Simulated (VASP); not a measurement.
# NbRu (P4/mmm) in VASP: single point with PBEsol

Aim: the single point of NbRu with PBEsol.

Program: VASP 6.6.1. These are calculated values, not measurements. Logs are shortened: lines on timing, memory, paths and dates and some standing lists are left out, and cuts for length are marked.

## Step 1: Starting point

The structure is tetragonal, space group P4/mmm (No. 123). Conventional cell: a = 3.000 Å, b = 3.000 Å, c = 3.380 Å, α = 90.00°, β = 90.00°, γ = 90.00°. Around Nb (site symmetry 4/mmm) lie 8 Ru at 2.71 Å and 4 Nb at 3.00 Å. Ru (site symmetry 4/mmm) has 8 Nb at 2.71 Å and 4 Ru at 3.00 Å as nearest neighbours.

## Step 2: Single point, PBEsol

The input, INCAR:

```
ALGO = Fast
EDIFF = 1E-7
ENCUT = 520
GGA = PS
ISIF = 2
ISMEAR = 0
LASPH = True
LCHARG = False
LREAL = False
LWAVE = False
NBANDS = 20
NELM = 100
PREC = Accurate
SIGMA = 0.15
```

The input, KPOINTS:

```
k-points
0
Gamma
  16 16 14
```

The input, POSCAR:

```
NbRu
1.0
    3.0000000000      0.0000000000      0.0000000000
    0.0000000000      3.0000000000      0.0000000000
    0.0000000000      0.0000000000      3.3800000000
Nb Ru
1 1
Direct
    0.0000000000      0.0000000000      0.0000000000
    0.5000000000      0.5000000000      0.5000000000
```

Potentials or basis: VASP PAW PBE potentials, release 64 (Nb_sv, Ru_pv).

Started as:

```
cat potpaw_PBE.64/Nb_sv/POTCAR potpaw_PBE.64/Ru_pv/POTCAR > POTCAR
mpirun -np 1 vasp_std > vasp.out
```

OUTCAR:

```text
EDIFF = 1E-7
   ENCUT = 520
   GGA = PS
   ISIF = 2
   ISMEAR = 0
   LASPH = True
   LREAL = False
   NELM = 100
   PREC = Accurate

 ion  position               nearest neighbor table
   1  0.000  0.000  0.000-   2 2.71   2 2.71   2 2.71   2 2.71   2 2.71   2 2.71   2 2.71   2 2.71

   2  0.500  0.500  0.500-   1 2.71   1 2.71   1 2.71   1 2.71   1 2.71   1 2.71   1 2.71   1 2.71

  LATTYP: Found a simple tetragonal cell.
 ALAT       =     3.0000000000
 C/A-ratio  =     1.1266666667

  Lattice vectors:

 A1 = (   3.0000000000,   0.0000000000,   0.0000000000)
 A2 = (   0.0000000000,   3.0000000000,   0.0000000000)
 A3 = (   0.0000000000,   0.0000000000,   3.3800000000)

Analysis of symmetry for initial positions (statically):
=====================================================================
 Subroutine PRICEL returns:
 Original cell was already a primitive cell.

 Routine SETGRP: Setting up the symmetry group for a
 simple tetragonal supercell.

 Subroutine GETGRP returns: Found 16 space group operations
 (whereof 16 operations were pure point group operations)
 out of a pool of 16 trial point group operations.

The static configuration has the point symmetry D_4h.

Analysis of symmetry for dynamics (positions and initial velocities):
=====================================================================
 Subroutine PRICEL returns:
 Original cell was already a primitive cell.

 Routine SETGRP: Setting up the symmetry group for a
 simple tetragonal supercell.

 Subroutine GETGRP returns: Found 16 space group operations
 (whereof 16 operations were pure point group operations)
 out of a pool of 16 trial point group operations.

The dynamic configuration has the point symmetry D_4h.

 Subroutine INISYM returns: Found 16 space group operations
 (whereof 16 operations are pure point group operations),
 and found     1 'primitive' translations

----------------------------------------------------------------------------------------

                                     Primitive cell

  volume of cell :      30.4200

  direct lattice vectors                    reciprocal lattice vectors
     3.000000000  0.000000000  0.000000000     0.333333333  0.000000000  0.000000000
     0.000000000  3.000000000  0.000000000     0.000000000  0.333333333  0.000000000
     0.000000000  0.000000000  3.380000000     0.000000000  0.000000000  0.295857988

  length of vectors
[... 76 lines left out ...]
   ISPIN  =      1    spin polarized calculation?
   LNONCOLLINEAR =      F non collinear calculations
   LSORBIT =      F    spin-orbit coupling
   LASPH  =      T    aspherical Exc in radial PAW
   ENCUT  =  520.0 eV  38.22 Ry    6.18 a.u.   5.58  5.58  6.28*2*pi/ulx,y,z
   NELM   =    100;   NELMIN=  2; NELMDL= -5     # of ELM steps
   EDIFF  = 0.1E-06   stopping-criterion for ELM
   LREAL  =      F    real-space projection
   EDIFFG = 0.1E-05   stopping-criterion for IOM
   NSW    =      0    number of steps for IOM
   IBRION =     -1    ionic relax: 0-MD 1-quasi-New 2-CG
   NFREE  =      0    steps in history (QN), initial steepest desc. (CG)
   ISIF   =      2    stress and relaxation
   ISYM   =      2    0-nonsym 1-usesym 2-fastsym
   POTIM  = 0.5000    time-step for ionic-motion
   TEBEG  =    0.0;   TEEND  =   0.0 temperature during run
   PSTRESS=    0.0 pullay stress
   NELECT =      27.0000    total number of electrons
   NUPDOWN=      -1.0000    fix difference up-down
   EMIN   =  10.00;   EMAX   =-10.00  energy-range for DOS
   EFERMI =   0.00;   METHOD = LEGACY
   ISMEAR =     0;   SIGMA  =   0.15  broadening in eV -4-tet -1-fermi 0-gaus
   EFERMI_NEDOS =   21; number of points for ismear=-14 and -15
   IALGO  =     68    algorithm
   IMIX   =      4    mixing-type and parameters
     AMIX     =   0.40;   BMIX     =  1.00
     AMIX_MAG =   1.60;   BMIX_MAG =  1.00
  volume/ion in A,a.u.               =      15.21       102.64
  Fermi-wavevector in a.u.,A,eV,Ry     =   1.573293  2.973093 33.677844  2.475252
  Thomas-Fermi vector in A             =   2.674599
   LORBIT       =      0    0 simple, 1 ext, 2 COOP (PROOUT), +10 PAW based schemes
   GGA     = PS    functional components
   LHFCALC =     F    Hartree Fock is set to
   AEXX    =    0.0000 exact exchange contribution
   IVDW    =     0    specifies the selected vdW correction
   LEPSILON=     F    determine dielectric tensor
   LRPA    =     F    only Hartree local field effects (RPA)
 non-spin polarized calculation
 RMM-DIIS sequential band-by-band and
 Gauss-broadening in eV      SIGMA  =   0.15
  energy-cutoff  :      520.00
  volume of cell :       30.42
 maximum number of plane-waves:       836
 NGX is ok and might be reduce to    24
   NGX = 11   NGY = 11   NGZ = 13

 number of electron      27.0000001 magnetization

 Free energy of the ion-electron system (eV)
  ---------------------------------------------------
  ext. energy  EPLUGINS =         0.00000000
  ---------------------------------------------------
  free energy    TOTEN  =       -21.48016398 eV

  energy without entropy =      -21.45482789  energy(sigma->0) =      -21.46749593

 E-fermi :  12.8750     XC(G=0): -13.5668

 val. band max:       12.8741761135   @ k =   0.3125   0.0625   0.2857
 cond. band min:      12.8766516710   @ k =   0.5000   0.0625   0.2857
 fundamental gap:      0.0024755575
 Fermi energy:        12.8749978044

 k-point     1 :       0.0000    0.0000    0.0000
  band No.  band energies     occupation
      1     -42.3299      2.00000
      2     -29.9595      2.00000
      3     -29.8674      2.00000
      4     -29.8674      2.00000
      5     -18.3081      2.00000
      6     -18.1069      2.00000
[... 541 lines left out ...]
     19      18.4814      0.00000
     20      26.7579      0.00000

 [... further k-points ...]
[... 5 lines left out ...]
  --------------------------------------------------------------------------------------
  -------------------------------------------------------------------------------------
  Total        0.8932403      0.8932403      0.7026280      0.0000000      0.0000000     -0.0000000
  in kB       47.0456717     47.0456717     37.0063994      0.0000000      0.0000000     -0.0000000
  external PRESSURE =      43.6992476 kB  Pullay stress =       0.0000000 kB

 VOLUME and BASIS-vectors are now :
 -----------------------------------------------------------------------------
  energy-cutoff  :      520.00
  volume of cell :       30.42
      direct lattice vectors                 reciprocal lattice vectors
     3.000000000  0.000000000  0.000000000     0.333333333  0.000000000  0.000000000
     0.000000000  3.000000000  0.000000000     0.000000000  0.333333333  0.000000000
     0.000000000  0.000000000  3.380000000     0.000000000  0.000000000  0.295857988

 POSITION                                       TOTAL-FORCE (eV/Angst)
 -----------------------------------------------------------------------------------
      0.00000      0.00000      0.00000         0.000000      0.000000      0.000000
      1.50000      1.50000      1.69000         0.000000      0.000000      0.000000
 -----------------------------------------------------------------------------------
    total drift:                                0.000000      0.000000     -0.000000

  FREE ENERGIE OF THE ION-ELECTRON SYSTEM (eV)
  ---------------------------------------------------
  free  energy   TOTEN  =       -21.4801639822 eV

  energy  without entropy=      -21.4548278862  energy(sigma->0) =      -21.46749593
```

It took 4.1 min on 1 thread of Intel Xeon 6975P-C, shared host; peak memory 0.33 GiB.

Results:

```
Free energy            : -21.4802 eV
Pressure               : 4.4 GPa
Band gap on the k mesh : none (metal or under the smearing width)
```

Stress tensor (GPa, compression positive):
```
4.70 0.00 0.00
0.00 4.70 0.00
0.00 0.00 3.70
```

Caveat: the PAW data sets were made with another functional, which shifts forces and pressure a little.
